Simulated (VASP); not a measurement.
# Band gap of Y2Ti2S2O5 at several levels of theory, part 2 of 3

How does the band gap of Y2Ti2S2O5 depend on the functional? The starting structure is a computed structure from the Materials Project. The atoms were first relaxed with LDA in that cell, in a run that isn't shown, and the relaxed structure is the one below. Meshes and data sets differ where the inputs say so.

VASP 6.6.1.

Results so far: LDA 0.570 eV; PBE 0.730 eV.

**4. Bands with r2SCAN**

Level of this step: r2SCAN; plane waves and PAW (Y_sv, Ti_sv, S, O) (VASP).

r2SCAN adds the kinetic-energy density, costs more than a GGA and is run with LASPH.

INCAR reads:

```
SYSTEM = Y2Ti2S2O5
PREC = Accurate
ENCUT = 460
EDIFF = 1E-06
NELM = 100
ISMEAR = 0
SIGMA = 0.03
LREAL = .FALSE.
ALGO = Normal
METAGGA = R2SCAN
LASPH = .TRUE.
NBANDS = 70
LORBIT = 11
LWAVE = .FALSE.
LCHARG = .FALSE.
KPAR = 8
```

POSCAR reads:

```
Y2Ti2S2O5
1.0
    0.0000000000     -3.7960040000      0.0000000000
   -3.7960040000      0.0000000000      0.0000000000
    1.8980020000     -1.8980020000    -11.5453300000
Y Ti S O
2 2 2 5
Direct
    0.3354689088      0.6645310912      0.3290621824
    0.6645310912      0.3354689088      0.6709378176
    0.0785579383      0.9214420617      0.8428841235
    0.9214420617      0.0785579383      0.1571158765
    0.2035877132      0.7964122868      0.5928245736
    0.7964122868      0.2035877132      0.4071754264
    0.0990768576      0.4009231424      0.8018462848
    0.4009231424      0.0990768576      0.1981537152
    0.5990768576      0.9009231424      0.8018462848
    0.9009231424      0.5990768576      0.1981537152
    0.0000000000      0.0000000000      0.0000000000
```

KPOINTS reads:

```
Automatic mesh
0
Gamma
6 6 6
0 0 0
```

KPOINTS_OPT reads:

```
Line mode
8
Line-mode
Reciprocal
  0.00000000   0.00000000   0.00000000 GAMMA
 -0.50000000  -0.50000000   0.00000000 X

 -0.50000000  -0.50000000   0.00000000 X
 -0.48648704  -0.51351296   0.01351296 Y

 -0.48648704  -0.51351296   0.01351296 Y
  0.00000000  -0.51351296   0.25675648 S

  0.00000000  -0.51351296   0.25675648 S
  0.00000000   0.00000000   0.00000000 GAMMA

  0.00000000   0.00000000   0.00000000 GAMMA
  0.00000000   0.00000000  -0.50000000 Z

  0.00000000   0.00000000  -0.50000000 Z
  0.00000000  -0.48648704  -0.25675648 S1

  0.00000000  -0.48648704  -0.25675648 S1
  0.00000000  -0.50000000   0.00000000 N

  0.00000000  -0.50000000   0.00000000 N
 -0.50000000  -0.50000000  -0.25000000 P

 -0.50000000  -0.50000000  -0.25000000 P
 -0.48648704  -0.48648704  -0.50000000 Y1

 -0.48648704  -0.48648704  -0.50000000 Y1
  0.00000000   0.00000000  -0.50000000 Z

 -0.50000000  -0.50000000   0.00000000 X
 -0.50000000  -0.50000000  -0.25000000 P
```

Potentials, in the order of the species: Y_sv, Ti_sv, S and O (PBE family, release 64).

Started as:

```bash
$ mpirun -np 8 vasp_std
```

The log of the run:

```text
[banner, memory and clock lines left out]
running    8 mpi-ranks, on    1 nodes
[...]
[... a notice as in an earlier step ...]

|                                                                             |
|               ----> ADVICE to this user running VASP <----                  |
|                                                                             |
|     You enforced a specific xc type in the INCAR file but a different       |
|     [... a line on the potential file left out ...]
|     I HOPE YOU KNOW WHAT YOU ARE DOING!                                     |
|                                                                             |

 LDA part: xc-table for (None), standard interpolation
 POSCAR, INCAR and KPOINTS ok, starting setup
[...]
entering main loop
       N       E                     dE             d eps       ncg     rms          rms(c)
DAV:   1     0.811496927975E+03    0.81150E+03   -0.39560E+04  4200   0.124E+03
DAV:   2    -0.654050375513E+02   -0.87690E+03   -0.81219E+03  4456   0.377E+02
[...]
DAV:  16    -0.147693584338E+03   -0.66733E-05   -0.16750E-05  5458   0.259E-02    0.720E-03
DAV:  17    -0.147693583719E+03    0.61911E-06   -0.30669E-06  4752   0.115E-02
   1 F= -.14769358E+03 E0= -.14769358E+03  d E =-.910343E-14
 Start KPOINTS_OPT (optional k-point list driver)
k-point batch [1-30\88]
       N       E                     dE             ncg
DAV:   1    -0.578450904590E+04   -0.72093E+05     4208
DAV:   2    -0.307793692906E+05   -0.24995E+05     4448
DAV:   3    -0.340649842375E+05   -0.32856E+04     5378
DAV:   4    -0.343846524919E+05   -0.31967E+03     6168
[...]
DAV:   8    -0.344013782045E+05   -0.10777E-03     5808
DAV:   9    -0.344013782066E+05   -0.21172E-05     3984
DAV:  10    -0.344013782068E+05   -0.16328E-06     3152
[...]
k-point batch [61-88\88]
       N       E                     dE             ncg
DAV:   1    -0.478988842853E+03   -0.78665E+05     3928
DAV:   2    -0.238980291736E+05   -0.23419E+05     4144
DAV:   3    -0.269903442833E+05   -0.30923E+04     5060
DAV:   4    -0.272784622200E+05   -0.28812E+03     5752
[...]
DAV:   8    -0.272929228789E+05   -0.98874E-04     5288
DAV:   9    -0.272929228806E+05   -0.17542E-05     3736
DAV:  10    -0.272929228808E+05   -0.16589E-06     2912
```

The job ended after 8.2 min (8 MPI ranks of Intel Xeon Platinum 8259CL at 2.50GHz (Skylake/Cascade Lake), shared host; peak memory 4.8 GiB).

OUTCAR, selected parts (step 4):

```text
  Total       -2.6241412     -2.6241412     -2.4713421      0.0000000      0.0000000      0.0000000
  in kB      -25.2719121    -25.2719121    -23.8003741      0.0000000      0.0000000      0.0000000
  external PRESSURE =     -24.7813994 kB  Pullay stress =       0.0000000 kB

 POSITION                                       TOTAL-FORCE (eV/Angst)
 -----------------------------------------------------------------------------------
     -1.89800     -1.89800     -3.79913         0.000000      0.000000     -0.288847
     -0.00000     -3.79600     -7.74620         0.000000      0.000000      0.288847
     -1.89800     -1.89800     -9.73138         0.000000     -0.000000     -0.126422
     -0.00000     -3.79600     -1.81395        -0.000000      0.000000      0.126422
     -1.89800     -1.89800     -6.84436        -0.000000      0.000000      0.011573
      0.00000     -3.79600     -4.70097         0.000000     -0.000000     -0.011573
     -0.00000     -1.89800     -9.25758         0.000000      0.000000     -0.111564
      0.00000     -1.89800     -2.28775         0.000000      0.000000      0.111564
     -1.89800     -3.79600     -9.25758         0.000000     -0.000000     -0.111564
     -1.89800     -3.79600     -2.28775        -0.000000      0.000000      0.111564
      0.00000      0.00000      0.00000         0.000000      0.000000      0.000000
 -----------------------------------------------------------------------------------
    total drift:                                0.000000     -0.000000     -0.000000

  FREE ENERGIE OF THE ION-ELECTRON SYSTEM (eV)
  ---------------------------------------------------
  free  energy   TOTEN  =      -147.6935837192 eV

  energy  without entropy=     -147.6935837192  energy(sigma->0) =     -147.69358372

[... 2 parts as in an earlier step ...]

[... 1 further part left out ...]
[key lines of the parts left out:]
E-fermi :   4.0394
```

r2SCAN gives a direct gap of 1.084 eV. The least gap is +0.514 eV from that of LDA.

**5. Bands with TB-mBJ**

TB-mBJ is a local potential fitted to gaps: it costs far less than a hybrid but gives no energy. Its energies, forces and stress mean nothing.

INCAR: that of step 4 with these lines changed.

```diff
@@ -4,3 +4,3 @@
 EDIFF = 1E-06
-NELM = 100
+NELM = 150
 ISMEAR = 0
@@ -9,3 +9,3 @@
 ALGO = Normal
-METAGGA = R2SCAN
+METAGGA = MBJ
 LASPH = .TRUE.
```

POSCAR is that of step 4.

KPOINTS is that of step 4.

KPOINTS_OPT is that of step 4.

Started as:

```bash
$ mpirun -np 8 vasp_std
```

The log of the run:

```text
[banner, memory and clock lines left out]
running    8 mpi-ranks, on    1 nodes
[...]
[... a notice as in an earlier step ...]

 [... a notice as in an earlier step ...]

 LDA part: xc-table for (None), standard interpolation
 POSCAR, INCAR and KPOINTS ok, starting setup
[...]
entering main loop
       N       E                     dE             d eps       ncg     rms          rms(c)
DAV:   1     0.145192578242E+04    0.14519E+04   -0.38399E+04  4200   0.120E+03
DAV:   2     0.598948165469E+03   -0.85298E+03   -0.79326E+03  4486   0.367E+02
DAV:   3     0.484316089526E+03   -0.11463E+03   -0.11218E+03  5302   0.133E+02
DAV:   4     0.472553215631E+03   -0.11763E+02   -0.11637E+02  7632   0.344E+01
[...]
DAV:   8     0.502062031842E+03    0.17158E+02   -0.18078E+01  5510   0.332E+01    0.210E+01
DAV:   9     0.503552002657E+03    0.14900E+01   -0.60881E+00  4572   0.125E+01    0.727E+00
DAV:  10     0.504319737642E+03    0.76773E+00   -0.97061E-01  5640   0.560E+00    0.724E+00
[... 107 further cycles ...]
[...]
DAV: 126     0.506714140562E+03   -0.36656E-05    0.11478E-11  2172   0.865E-06    0.280E-06
DAV: 127     0.506714139738E+03   -0.82447E-06    0.43139E-12  2172   0.543E-06
   1 F= 0.50671414E+03 E0= 0.50671414E+03  d E =-.729366E-35
 Start KPOINTS_OPT (optional k-point list driver)
k-point batch [1-30\88]
       N       E                     dE             ncg
DAV:   1    -0.371006236632E+04   -0.70019E+05     4216
DAV:   2    -0.283342219495E+05   -0.24624E+05     4448
DAV:   3    -0.315115001020E+05   -0.31773E+04     5426
DAV:   4    -0.318455473582E+05   -0.33405E+03     6440
[...]
DAV:   8    -0.318663711144E+05   -0.15373E-03     5816
DAV:   9    -0.318663711177E+05   -0.32198E-05     4096
DAV:  10    -0.318663711178E+05   -0.14975E-06     2896
[...]
k-point batch [61-88\88]
       N       E                     dE             ncg
DAV:   1     0.145881093147E+04   -0.76727E+05     3928
DAV:   2    -0.216101433006E+05   -0.23069E+05     4144
DAV:   3    -0.246085592878E+05   -0.29984E+04     5140
DAV:   4    -0.249026633948E+05   -0.29410E+03     5792
[...]
DAV:   8    -0.249212732544E+05   -0.15710E-03     5288
DAV:   9    -0.249212732583E+05   -0.38982E-05     4032
DAV:  10    -0.249212732584E+05   -0.15276E-06     2792
```

Run time: 16 min. Hardware: 8 MPI ranks; peak memory 4.9 GiB; 1.7 h of CPU time.

OUTCAR, selected parts (step 5):

```text
  Total     -251.1760344   -251.1760344   -246.3704356      0.0000000     -0.0000000     -0.0000000
  in kB    -2418.9623462  -2418.9623462  -2372.6818069      0.0000000     -0.0000000     -0.0000000
  external PRESSURE =   -2403.5354997 kB  Pullay stress =       0.0000000 kB

 POSITION                                       TOTAL-FORCE (eV/Angst)
 -----------------------------------------------------------------------------------
     -1.89800     -1.89800     -3.79913        -0.000000      0.000000     -1.824232
     -0.00000     -3.79600     -7.74620         0.000000     -0.000000      1.824232
     -1.89800     -1.89800     -9.73138         0.000000      0.000000      1.418648
     -0.00000     -3.79600     -1.81395         0.000000      0.000000     -1.418648
     -1.89800     -1.89800     -6.84436        -0.000000      0.000000     -0.947377
      0.00000     -3.79600     -4.70097         0.000000     -0.000000      0.947377
     -0.00000     -1.89800     -9.25758         0.000000     -0.000000      0.250884
      0.00000     -1.89800     -2.28775        -0.000000      0.000000     -0.250884
     -1.89800     -3.79600     -9.25758         0.000000     -0.000000      0.250884
     -1.89800     -3.79600     -2.28775        -0.000000      0.000000     -0.250884
      0.00000      0.00000      0.00000         0.000000      0.000000      0.000000
 -----------------------------------------------------------------------------------
    total drift:                                0.000000     -0.000000     -0.000000

  FREE ENERGIE OF THE ION-ELECTRON SYSTEM (eV)
  ---------------------------------------------------
  free  energy   TOTEN  =       506.7141397380 eV

  energy  without entropy=      506.7141397380  energy(sigma->0) =      506.71413974

[... 2 parts as in an earlier step ...]

[... 1 further part left out ...]
[key lines of the parts left out:]
E-fermi :   4.6293
```

The log as kept lacks single lines of electronic cycles.

TB-mBJ gives a least gap of 1.539 eV, and a least direct gap of 1.553 eV. The least gap is +0.969 eV from that of LDA.

**6. Bands with LDA+U (Ti d 4 eV)**

The U is chosen by hand, not computed for this crystal, and pushes the named shell towards whole occupations.

INCAR reads:

```
SYSTEM = Y2Ti2S2O5
PREC = Accurate
ENCUT = 460
EDIFF = 1E-06
NELM = 100
ISMEAR = 0
SIGMA = 0.03
LREAL = .FALSE.
ALGO = Normal
GGA = CA
NBANDS = 70
LDAU = .TRUE.
LDAUTYPE = 2
LDAUL = -1 2 -1 -1
LDAUU = 0 4 0 0
LDAUJ = 0 0 0 0
LDAUPRINT = 1
LASPH = .TRUE.
LMAXMIX = 4
LORBIT = 11
LWAVE = .FALSE.
LCHARG = .FALSE.
KPAR = 8
```

POSCAR is that of step 5.

KPOINTS is that of step 5.

KPOINTS_OPT is that of step 5.

PAW data sets: Y_sv, Ti_sv, S and O (LDA family, release 64).

Started as:

```bash
$ mpirun -np 8 vasp_std
```

The log of the run:

```text
[banner, memory and clock lines left out]
running    8 mpi-ranks, on    1 nodes
[...]
[... a notice as in an earlier step ...]

 LDA part: xc-table for (Slater(with rela. corr.)+CA(PZ))
 , standard interpolation
 POSCAR, INCAR and KPOINTS ok, starting setup
[...]
entering main loop
       N       E                     dE             d eps       ncg     rms          rms(c)
DAV:   1     0.848559470720E+03    0.84856E+03   -0.38752E+04  4200   0.121E+03
DAV:   2     0.310875910697E+00   -0.84825E+03   -0.78724E+03  4466   0.367E+02
DAV:   3    -0.110282992218E+03   -0.11059E+03   -0.10837E+03  5238   0.131E+02
DAV:   4    -0.119517783381E+03   -0.92348E+01   -0.91813E+01  6720   0.323E+01
[...]
DAV:  15    -0.963715079327E+02    0.18052E-04   -0.93911E-05  6096   0.607E-02    0.163E-02
DAV:  16    -0.963715091514E+02   -0.12187E-05   -0.14761E-05  4700   0.187E-02    0.707E-03
DAV:  17    -0.963715093037E+02   -0.15233E-06   -0.12138E-06  3344   0.512E-03
   1 F= -.96371509E+02 E0= -.96371509E+02  d E =-.272754E-16
 Start KPOINTS_OPT (optional k-point list driver)
k-point batch [1-30\88]
       N       E                     dE             ncg
DAV:   1    -0.520266833565E+04   -0.71511E+05     4208
DAV:   2    -0.291518759660E+05   -0.23949E+05     4448
DAV:   3    -0.322810087242E+05   -0.31291E+04     5384
DAV:   4    -0.325884485328E+05   -0.30744E+03     6152
[...]
DAV:   8    -0.326030460150E+05   -0.85552E-04     5720
DAV:   9    -0.326030460166E+05   -0.15333E-05     3930
DAV:  10    -0.326030460168E+05   -0.18936E-06     3112
[...]
k-point batch [61-88\88]
       N       E                     dE             ncg
DAV:   1     0.685163305446E+02   -0.78117E+05     3928
DAV:   2    -0.223783876703E+05   -0.22447E+05     4144
DAV:   3    -0.253192839612E+05   -0.29409E+04     5036
DAV:   4    -0.255979180456E+05   -0.27863E+03     5792
[...]
DAV:   8    -0.256105938172E+05   -0.88551E-04     5342
DAV:   9    -0.256105938186E+05   -0.13473E-05     3648
DAV:  10    -0.256105938188E+05   -0.18753E-06     2998
```

Elapsed: 3.4 min, on 8 MPI ranks; peak memory 4.3 GiB.

From OUTCAR (step 6):

```text
  Total       -6.0426258     -6.0426258     -5.6030413      0.0000000      0.0000000      0.0000000
  in kB      -58.1937857    -58.1937857    -53.9603472      0.0000000      0.0000000      0.0000000
  external PRESSURE =     -56.7826395 kB  Pullay stress =       0.0000000 kB

 POSITION                                       TOTAL-FORCE (eV/Angst)
 -----------------------------------------------------------------------------------
     -1.89800     -1.89800     -3.79913         0.000000     -0.000000     -0.019721
     -0.00000     -3.79600     -7.74620        -0.000000      0.000000      0.019721
     -1.89800     -1.89800     -9.73138         0.000000     -0.000000      0.386041
     -0.00000     -3.79600     -1.81395        -0.000000      0.000000     -0.386041
     -1.89800     -1.89800     -6.84436         0.000000     -0.000000     -0.017120
      0.00000     -3.79600     -4.70097        -0.000000      0.000000      0.017120
     -0.00000     -1.89800     -9.25758        -0.000000     -0.000000      0.147952
      0.00000     -1.89800     -2.28775        -0.000000     -0.000000     -0.147952
     -1.89800     -3.79600     -9.25758         0.000000      0.000000      0.147952
     -1.89800     -3.79600     -2.28775         0.000000      0.000000     -0.147952
      0.00000      0.00000      0.00000         0.000000      0.000000      0.000000
 -----------------------------------------------------------------------------------
    total drift:                                0.000000     -0.000000     -0.000000

  FREE ENERGIE OF THE ION-ELECTRON SYSTEM (eV)
  ---------------------------------------------------
  free  energy   TOTEN  =       -96.3715093037 eV

  energy  without entropy=      -96.3715093037  energy(sigma->0) =      -96.37150930

[... 2 parts as in an earlier step ...]

[... 1 further part left out ...]
[key lines of the parts left out:]
E-fermi :   4.1737
```

LDA+U (Ti d 4 eV) gives a direct gap of 1.203 eV. The least gap is +0.633 eV from that of LDA.

**7. Bands with r2SCAN+U (Ti d 2 eV)**

INCAR: that of step 6 with these lines changed.

```diff
@@ -9,3 +9,4 @@
 ALGO = Normal
-GGA = CA
+METAGGA = R2SCAN
+LASPH = .TRUE.
 NBANDS = 70
@@ -14,6 +15,5 @@
 LDAUL = -1 2 -1 -1
-LDAUU = 0 4 0 0
+LDAUU = 0 2 0 0
 LDAUJ = 0 0 0 0
 LDAUPRINT = 1
-LASPH = .TRUE.
 LMAXMIX = 4
```

POSCAR is that of step 6.

KPOINTS is that of step 6.

KPOINTS_OPT is that of step 6.

Potentials, in the order of the species: Y_sv, Ti_sv, S and O (PBE family, release 64).

Started as:

```bash
$ mpirun -np 8 vasp_std
```

The log of the run:

```text
[... set-up lines as in an earlier step ...]
 entering main loop
       N       E                     dE             d eps       ncg     rms          rms(c)
DAV:   1     0.814913166791E+03    0.81491E+03   -0.39522E+04  4200   0.124E+03
DAV:   2    -0.635361609235E+02   -0.87845E+03   -0.81446E+03  4472   0.378E+02
DAV:   3    -0.180940720004E+03   -0.11740E+03   -0.11492E+03  5240   0.137E+02
DAV:   4    -0.192292542717E+03   -0.11352E+02   -0.11253E+02  7408   0.348E+01
[...]
DAV:  15    -0.144950769712E+03   -0.69437E-05   -0.73008E-05  5262   0.516E-02    0.232E-02
DAV:  16    -0.144950772812E+03   -0.31004E-05   -0.78037E-06  5296   0.155E-02    0.784E-03
DAV:  17    -0.144950773188E+03   -0.37587E-06   -0.11156E-06  3488   0.737E-03
   1 F= -.14495077E+03 E0= -.14495077E+03  d E =-.719844E-26
 Start KPOINTS_OPT (optional k-point list driver)
k-point batch [1-30\88]
       N       E                     dE             ncg
DAV:   1    -0.581355693253E+04   -0.72122E+05     4208
DAV:   2    -0.308407490170E+05   -0.25027E+05     4448
DAV:   3    -0.341399606518E+05   -0.32992E+04     5344
DAV:   4    -0.344663205805E+05   -0.32636E+03     6080
[...]
DAV:   8    -0.344838771073E+05   -0.12201E-03     5752
DAV:   9    -0.344838771096E+05   -0.22865E-05     4136
DAV:  10    -0.344838771097E+05   -0.16444E-06     3120
[...]
k-point batch [61-88\88]
       N       E                     dE             ncg
DAV:   1    -0.506628652343E+03   -0.78692E+05     3928
DAV:   2    -0.239579111196E+05   -0.23451E+05     4144
DAV:   3    -0.270637036174E+05   -0.31058E+04     5052
DAV:   4    -0.273545952866E+05   -0.29089E+03     5680
[...]
DAV:   8    -0.273695887415E+05   -0.97300E-04     5224
DAV:   9    -0.273695887432E+05   -0.17217E-05     3768
DAV:  10    -0.273695887434E+05   -0.20237E-06     2928
```

Run time: 7.3 min. Hardware: 8 MPI ranks; peak memory 4.8 GiB.

OUTCAR, selected parts (step 7):

```text
  Total       -1.0296028     -1.0296028     -0.9597951      0.0000000     -0.0000000     -0.0000000
  in kB       -9.9156367     -9.9156367     -9.2433510      0.0000000     -0.0000000     -0.0000000
  external PRESSURE =      -9.6915414 kB  Pullay stress =       0.0000000 kB

 POSITION                                       TOTAL-FORCE (eV/Angst)
 -----------------------------------------------------------------------------------
     -1.89800     -1.89800     -3.79913        -0.000000      0.000000     -0.294961
     -0.00000     -3.79600     -7.74620         0.000000     -0.000000      0.294961
     -1.89800     -1.89800     -9.73138         0.000000      0.000000      0.083997
     -0.00000     -3.79600     -1.81395         0.000000      0.000000     -0.083997
     -1.89800     -1.89800     -6.84436         0.000000     -0.000000      0.005214
      0.00000     -3.79600     -4.70097        -0.000000      0.000000     -0.005214
     -0.00000     -1.89800     -9.25758        -0.000000      0.000000     -0.038731
      0.00000     -1.89800     -2.28775         0.000000     -0.000000      0.038731
     -1.89800     -3.79600     -9.25758         0.000000      0.000000     -0.038731
     -1.89800     -3.79600     -2.28775         0.000000      0.000000      0.038731
      0.00000      0.00000      0.00000         0.000000      0.000000     -0.000000
 -----------------------------------------------------------------------------------
    total drift:                                0.000000     -0.000000     -0.000000

  FREE ENERGIE OF THE ION-ELECTRON SYSTEM (eV)
  ---------------------------------------------------
  free  energy   TOTEN  =      -144.9507731878 eV

  energy  without entropy=     -144.9507731878  energy(sigma->0) =     -144.95077319

[... 2 parts as in an earlier step ...]

[... 1 further part left out ...]
[key lines of the parts left out:]
E-fermi :   4.1453
```

r2SCAN+U (Ti d 2 eV) gives a direct gap of 1.429 eV. The least gap is +0.859 eV from that of LDA.

(Part 2 of 3 ends here.)

[Lines on the potential files, build, host, timing and source positions are cut from VASP's logs without a mark.]

[Logs are printed without paths, hosts, clocks, repeated set-up lines and the standing remarks that a program may print on its own settings, such as how far it seeks lower states.]

[Hosts, paths, dates, database ids (printed as entryN), source tags and the programs' standing remarks are cut or masked in the printed files.]
